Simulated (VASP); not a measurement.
# RbZn4As3 (P4/mmm) in VASP: single point with r2SCAN

Aim: the single point of RbZn4As3 with r2SCAN.

Program: VASP 6.6.1. These are calculated values, not measurements. Logs are shortened: lines on timing, memory, paths and dates and some standing lists are left out, and cuts for length are marked.

### Step 1. The cell of the first run

It takes space group P4/mmm (No. 123, tetragonal). The conventional cell has a = 4.172 Å, b = 4.172 Å, c = 10.355 Å, α = 90.00°, β = 90.00°, γ = 90.00°. Rb (site symmetry 4/mmm) has 8 As at 3.65 Å and 8 Zn at 4.10 Å and 4 Rb at 4.17 Å within 4.8 Å. Zn (site symmetry 2mm) has 4 As at 2.50 to 2.66 Å and 5 Zn at 2.95 to 3.30 Å within 3.3 Å. Within 3.3 Å of As (site symmetry 4mm) lie 4 Zn at 2.50 Å. As (site symmetry 4/mmm) has 8 Zn at 2.66 Å within 3.5 Å.

### Step 2. Single point, r2SCAN

The input, POSCAR:

```
RbZn4As3
1.0
    4.1715980000      0.0000000000      0.0000000000
    0.0000000000      4.1715980000      0.0000000000
    0.0000000000      0.0000000000     10.3554920000
Rb Zn As
1 4 3
Direct
    0.0000000000      0.0000000000      0.5000000000
    0.0000000000      0.5000000000      0.1591200000
    0.5000000000      0.0000000000      0.1591200000
    0.0000000000      0.5000000000      0.8408800000
    0.5000000000      0.0000000000      0.8408800000
    0.5000000000      0.5000000000      0.2923300000
    0.5000000000      0.5000000000      0.7076700000
    0.0000000000      0.0000000000      0.0000000000
```

The input, INCAR.step1:

```
ALGO     = Normal         # electronic algorithm
EDIFF    = 1E-4           # SCF threshold, eV
ENCUT    = 520            # plane-wave cutoff, eV
GGA      = PE             # functional
ISMEAR   = -1             # smearing method
LASPH    = T              # aspherical terms in the spheres
LCHARG   = F              # write CHGCAR
LREAL    = F              # projectors in reciprocal space
LWAVE    = T              # write WAVECAR
NBANDS   = 46             # bands
NELM     = 100            # most SCF steps
PREC     = Accurate       # precision mode
SIGMA    = 0.1            # smearing width, eV
```

The input, INCAR.step2:

```
ALGO     = Normal         # electronic algorithm
EDIFF    = 1E-6           # SCF threshold, eV
ENCUT    = 520            # plane-wave cutoff, eV
ISIF     = 2              # what is computed and relaxed
ISMEAR   = -1             # smearing method
ISTART   = 1            
LASPH    = T              # aspherical terms in the spheres
LCHARG   = F              # write CHGCAR
LMIXTAU  = T            
LREAL    = F              # projectors in reciprocal space
LWAVE    = F              # write WAVECAR
METAGGA  = R2SCAN         # meta-GGA
NBANDS   = 46             # bands
NELM     = 100            # most SCF steps
PREC     = Accurate       # precision mode
SIGMA    = 0.1            # smearing width, eV
```

The input, KPOINTS:

```
k-points
0
Gamma
  6 6 3
```

Potentials or basis: VASP PAW PBE potentials, release 64 (Rb_sv, Zn, As).

The run is started by

```console
cat potpaw_PBE.64/Rb_sv/POTCAR potpaw_PBE.64/Zn/POTCAR potpaw_PBE.64/As/POTCAR > POTCAR
cp INCAR.step1 INCAR
mpirun -np 1 vasp_std > vasp.out
cp INCAR.step2 INCAR
mpirun -np 1 vasp_std > vasp.out
```

OUTCAR:

```text
EDIFF = 1E-6
   ENCUT = 520
   ISIF = 2
   ISMEAR = -1
   ISTART = 1
   LASPH = T
   LREAL = F
   METAGGA = R2SCAN
   NELM = 100
   PREC = Accurate

 ion  position               nearest neighbor table
   1  0.000  0.000  0.500-   6 3.65   7 3.65   6 3.65   7 3.65   6 3.65   7 3.65   6 3.65   7 3.65
                             4 4.10   5 4.10   3 4.10   5 4.10   2 4.10   3 4.10   2 4.10   4 4.10
   2  0.000  0.500  0.159-   6 2.50   6 2.50   8 2.66   8 2.66   3 2.95   3 2.95   3 2.95   3 2.95
                             1 4.10   1 4.10
   3  0.500  0.000  0.159-   6 2.50   6 2.50   8 2.66   8 2.66   2 2.95   2 2.95   2 2.95   2 2.95
                             1 4.10   1 4.10
   4  0.000  0.500  0.841-   7 2.50   7 2.50   8 2.66   8 2.66   5 2.95   5 2.95   5 2.95   5 2.95
                             1 4.10   1 4.10
   5  0.500  0.000  0.841-   7 2.50   7 2.50   8 2.66   8 2.66   4 2.95   4 2.95   4 2.95   4 2.95
                             1 4.10   1 4.10
   6  0.500  0.500  0.292-   2 2.50   3 2.50   3 2.50   2 2.50   1 3.65   1 3.65   1 3.65   1 3.65

   7  0.500  0.500  0.708-   4 2.50   5 2.50   5 2.50   4 2.50   1 3.65   1 3.65   1 3.65   1 3.65

   8  0.000  0.000  0.000-   2 2.66   3 2.66   4 2.66   5 2.66   2 2.66   4 2.66   3 2.66   5 2.66

  LATTYP: Found a simple tetragonal cell.
 ALAT       =     4.1715980000
 C/A-ratio  =     2.4823801335

  Lattice vectors:

 A1 = (   4.1715980000,   0.0000000000,   0.0000000000)
 A2 = (   0.0000000000,   4.1715980000,   0.0000000000)
 A3 = (   0.0000000000,   0.0000000000,  10.3554920000)

Analysis of symmetry for initial positions (statically):
=====================================================================
 Subroutine PRICEL returns:
 Original cell was already a primitive cell.

 Routine SETGRP: Setting up the symmetry group for a
 simple tetragonal supercell.

 Subroutine GETGRP returns: Found 16 space group operations
 (whereof 16 operations were pure point group operations)
 out of a pool of 16 trial point group operations.

The static configuration has the point symmetry D_4h.

Analysis of symmetry for dynamics (positions and initial velocities):
=====================================================================
 Subroutine PRICEL returns:
 Original cell was already a primitive cell.

 Routine SETGRP: Setting up the symmetry group for a
 simple tetragonal supercell.

 Subroutine GETGRP returns: Found 16 space group operations
 (whereof 16 operations were pure point group operations)
 out of a pool of 16 trial point group operations.

The dynamic configuration has the point symmetry D_4h.

 Subroutine INISYM returns: Found 16 space group operations
 (whereof 16 operations are pure point group operations),
 and found     1 'primitive' translations

----------------------------------------------------------------------------------------

                                     Primitive cell

  volume of cell :     180.2087

  direct lattice vectors                    reciprocal lattice vectors
     4.171598000  0.000000000  0.000000000     0.239716291  0.000000000  0.000000000
     0.000000000  4.171598000  0.000000000     0.000000000  0.239716291  0.000000000
     0.000000000  0.000000000 10.355492000     0.000000000  0.000000000  0.096567116

  length of vectors
     4.171598000  4.171598000 10.355492000     0.239716291  0.239716291  0.096567116

  position of ions in fractional coordinates (direct lattice)
     0.000000000  0.000000000  0.500000000
     0.000000000  0.500000000  0.159120000
     0.500000000  0.000000000  0.159120000
     0.000000000  0.500000000  0.840880000
     0.500000000  0.000000000  0.840880000
     0.500000000  0.500000000  0.292330000
     0.500000000  0.500000000  0.707670000
     0.000000000  0.000000000  0.000000000

  ion indices of the primitive-cell ions
   primitive index   ion index
                 1           1
                 2           2
                 3           3
                 4           4
                 5           5
                 6           6
                 7           7
                 8           8

----------------------------------------------------------------------------------------

 KPOINTS: k-points

Automatic generation of k-mesh.
 Grid dimensions read from file:
 generate k-points for:    6    6    3

 Generating k-lattice:

  Cartesian coordinates                     Fractional coordinates (reciprocal lattice)
     0.039952715  0.000000000  0.000000000     0.166666667  0.000000000  0.000000000
     0.000000000  0.039952715  0.000000000     0.000000000  0.166666667  0.000000000
     0.000000000  0.000000000  0.032189039     0.000000000  0.000000000  0.333333333

  Length of vectors
     0.039952715  0.039952715  0.032189039

  Shift w.r.t. Gamma in fractional coordinates (k-lattice)
     0.000000000  0.000000000  0.000000000

 Subroutine IBZKPT returns following result:
 ===========================================

 Found     20 irreducible k-points:

 Following reciprocal coordinates:
            Coordinates               Weight
  0.000000  0.000000  0.000000      1.000000
  0.166667  0.000000  0.000000      4.000000
  0.333333  0.000000  0.000000      4.000000
  0.500000  0.000000  0.000000      2.000000
  0.166667  0.166667  0.000000      4.000000
  0.333333  0.166667  0.000000      8.000000
[... 12 lines left out ...]
  0.500000  0.333333  0.333333      8.000000
  0.500000  0.500000  0.333333      2.000000
   k-points           NKPTS =     20   k-points in BZ     NKDIM =     20   number of bands    NBANDS=     46
   number of dos      NEDOS =    301   number of ions     NIONS =      8
   total plane-waves  NPLWV =  81920
   dimension x,y,z NGX =    32 NGY =   32 NGZ =   80
   dimension x,y,z NGXF=    64 NGYF=   64 NGZF=  160
   ions per type =               1   4   3
   NGX,Y,Z   is equivalent  to a cutoff of  12.75, 12.75, 12.84 a.u.
   NGXF,Y,Z  is equivalent  to a cutoff of  25.51, 25.51, 25.69 a.u.
 SYSTEM =  unknown system
   PREC   = accura    normal or accurate (medium, high low for compatibility)
   ISTART =      1    job   : 0-new  1-cont  2-samecut
   ICHARG =      0    charge: 1-file 2-atom 10-const
   ISPIN  =      1    spin polarized calculation?
   LNONCOLLINEAR =      F non collinear calculations
   LSORBIT =      F    spin-orbit coupling
   LASPH  =      T    aspherical Exc in radial PAW
   ENCUT  =  520.0 eV  38.22 Ry    6.18 a.u.   7.76  7.76 19.25*2*pi/ulx,y,z
   NELM   =    100;   NELMIN=  2; NELMDL=  0     # of ELM steps
   EDIFF  = 0.1E-05   stopping-criterion for ELM
   LREAL  =      F    real-space projection
   EDIFFG = 0.1E-04   stopping-criterion for IOM
   NSW    =      0    number of steps for IOM
[... 5 lines left out ...]
   TEBEG  =    0.0;   TEEND  =   0.0 temperature during run
   PSTRESS=    0.0 pullay stress
   NELECT =      72.0000    total number of electrons
   NUPDOWN=      -1.0000    fix difference up-down
   EMIN   =  10.00;   EMAX   =-10.00  energy-range for DOS
   EFERMI =   0.00;   METHOD = LEGACY
   ISMEAR =    -1;   SIGMA  =   0.10  broadening in eV -4-tet -1-fermi 0-gaus
   EFERMI_NEDOS =   21; number of points for ismear=-14 and -15
   IALGO  =     38    algorithm
   IMIX   =      4    mixing-type and parameters
     AMIX     =   0.40;   BMIX     =  1.00
     AMIX_MAG =   1.60;   BMIX_MAG =  1.00
  volume/ion in A,a.u.               =      22.53       152.01
  Fermi-wavevector in a.u.,A,eV,Ry     =   1.205759  2.278554 19.780889  1.453854
  Thomas-Fermi vector in A             =   2.341446
   LORBIT       =      0    0 simple, 1 ext, 2 COOP (PROOUT), +10 PAW based schemes
   METAGGA = R2SCAN    functional components
   LHFCALC =     F    Hartree Fock is set to
   AEXX    =    0.0000 exact exchange contribution
   IVDW    =     0    specifies the selected vdW correction
   LEPSILON=     F    determine dielectric tensor
   LRPA    =     F    only Hartree local field effects (RPA)
 non-spin polarized calculation
  energy-cutoff  :      520.00
  volume of cell :      180.21
 maximum number of plane-waves:      4884
 NGX is ok and might be reduce to    32
   NGX = 15   NGY = 15   NGZ = 39

 number of electron      71.9999996 magnetization

 Free energy of the ion-electron system (eV)
  ---------------------------------------------------
  ext. energy  EPLUGINS =         0.00000000
  ---------------------------------------------------
  free energy    TOTEN  =       -96.75647543 eV

  energy without entropy =      -96.74454913  energy(sigma->0) =      -96.75051228

 E-fermi :   2.7039     XC(G=0): -10.0606

 val. band max:        2.4748866793   @ k =   0.0000   0.0000   0.0000
 cond. band min:       2.7483672270   @ k =   0.0000   0.0000   0.0000
 fundamental gap:      0.2734805477
 Fermi energy:         2.7039172809

 k-point     1 :       0.0000    0.0000    0.0000
  band No.  band energies     occupation
      1     -25.8754      2.00000
      2     -10.2702      2.00000
      3      -9.8862      2.00000
      4      -9.3255      2.00000
      5      -9.3255      2.00000
      6      -8.8531      2.00000
[... 38 lines left out ...]
     45       7.8972      0.00000
     46       8.2385      0.00000

 k-point     2 :       0.1667    0.0000    0.0000
  band No.  band energies     occupation
      1     -25.8711      2.00000
      2     -10.1298      2.00000
      3      -9.7896      2.00000
      4      -9.4480      2.00000
      5      -9.3170      2.00000
      6      -8.8385      2.00000
[... 38 lines left out ...]
     45       7.3154      0.00000
     46       8.3326      0.00000

 k-point     3 :       0.3333    0.0000    0.0000
  band No.  band energies     occupation
      1     -25.8624      2.00000
      2      -9.8537      2.00000
      3      -9.5762      2.00000
      4      -9.5679      2.00000
      5      -9.2999      2.00000
      6      -8.8147      2.00000
[... 822 lines left out ...]
     45       8.9884      0.00000
     46       9.4570      0.00000

 k-point    20 :       0.5000    0.5000    0.3333
  band No.  band energies     occupation
      1     -25.8416      2.00000
      2      -9.5930      2.00000
      3      -9.5930      2.00000
      4      -9.3984      2.00000
      5      -8.9830      2.00000
      6      -8.4433      2.00000
[... 38 lines left out ...]
     45       9.6752      0.00000
     46       9.6752      0.00000

------------------------ aborting loop because EDIFF is reached ----------------------------------------

  FORCE on cell =-STRESS in cart. coord.  units (eV):
  Direction    XX          YY          ZZ          XY          YZ          ZX
  --------------------------------------------------------------------------------------
  -------------------------------------------------------------------------------------
  Total       -0.7233238     -0.7233238     -0.4317171      0.0000000      0.0000000     -0.0000000
  in kB       -6.4308397     -6.4308397     -3.8382579      0.0000000      0.0000000     -0.0000000
  external PRESSURE =      -5.5666458 kB  Pullay stress =       0.0000000 kB

 VOLUME and BASIS-vectors are now :
 -----------------------------------------------------------------------------
  energy-cutoff  :      520.00
  volume of cell :      180.21
      direct lattice vectors                 reciprocal lattice vectors
     4.171598000  0.000000000  0.000000000     0.239716291  0.000000000  0.000000000
     0.000000000  4.171598000  0.000000000     0.000000000  0.239716291  0.000000000
     0.000000000  0.000000000 10.355492000     0.000000000  0.000000000  0.096567116

 POSITION                                       TOTAL-FORCE (eV/Angst)
 -----------------------------------------------------------------------------------
      0.00000      0.00000      5.17775        -0.000000      0.000000     -0.000000
      0.00000      2.08580      1.64777        -0.000000     -0.000000     -0.017753
      2.08580      0.00000      1.64777         0.000000      0.000000     -0.017753
      0.00000      2.08580      8.70773        -0.000000     -0.000000      0.017753
      2.08580      0.00000      8.70773        -0.000000      0.000000      0.017753
      2.08580      2.08580      3.02722        -0.000000     -0.000000     -0.146799
      2.08580      2.08580      7.32827         0.000000     -0.000000      0.146799
      0.00000      0.00000      0.00000        -0.000000      0.000000     -0.000000
 -----------------------------------------------------------------------------------
    total drift:                                0.000000      0.000000     -0.000000

  FREE ENERGIE OF THE ION-ELECTRON SYSTEM (eV)
  ---------------------------------------------------
  free  energy   TOTEN  =       -96.7564754347 eV

  energy  without entropy=      -96.7445491285  energy(sigma->0) =      -96.75051228
```

Run time: 13 min. Hardware: 1 thread of Intel Xeon Platinum 8259CL at 2.50GHz (Skylake/Cascade Lake), shared host; peak memory 0.39 GiB.

What came out:

```yaml
Free_energy: -96.7565 eV
Pressure: -0.6 GPa
Largest_force: 0.147 eV/Å
Band_gap_on_the_k_mesh: 0.27 eV
```

Forces in eV/Å, atoms in the order of the input:
```
Rb   0.000  0.000  0.000
Zn   0.000  0.000 -0.018
Zn   0.000  0.000 -0.018
Zn   0.000  0.000  0.018
Zn   0.000  0.000  0.018
As   0.000  0.000 -0.147
As   0.000  0.000  0.147
As   0.000  0.000  0.000
```

Levels at points of the mesh, in eV from the valence-band top:
| k point | band 32 | band 33 | band 34 | band 35 | band 36 | band 37 | band 38 | band 39 | band 40 | band 41 |
| --- | --- | --- | --- | --- | --- | --- | --- | --- | --- | --- |
| (0.00, 0.00, 0.00) | -1.56 | -1.56 | -0.09 | 0.00 | 0.00 | 0.27 | 1.31 | 1.66 | 1.75 | 3.14 |
| (0.50, 0.00, 0.00) | -1.59 | -1.29 | -1.27 | -0.89 | -0.67 | 1.13 | 1.89 | 2.91 | 3.17 | 3.86 |
| (0.50, 0.50, 0.00) | -3.88 | -2.90 | -2.81 | -2.81 | -1.82 | 0.96 | 1.54 | 1.54 | 2.56 | 4.27 |

Caveat: semilocal functionals underestimate gaps, and a narrow one can read as zero; the PAW data sets were made with another functional, which shifts forces and pressure a little. A k mesh can miss the band edges.
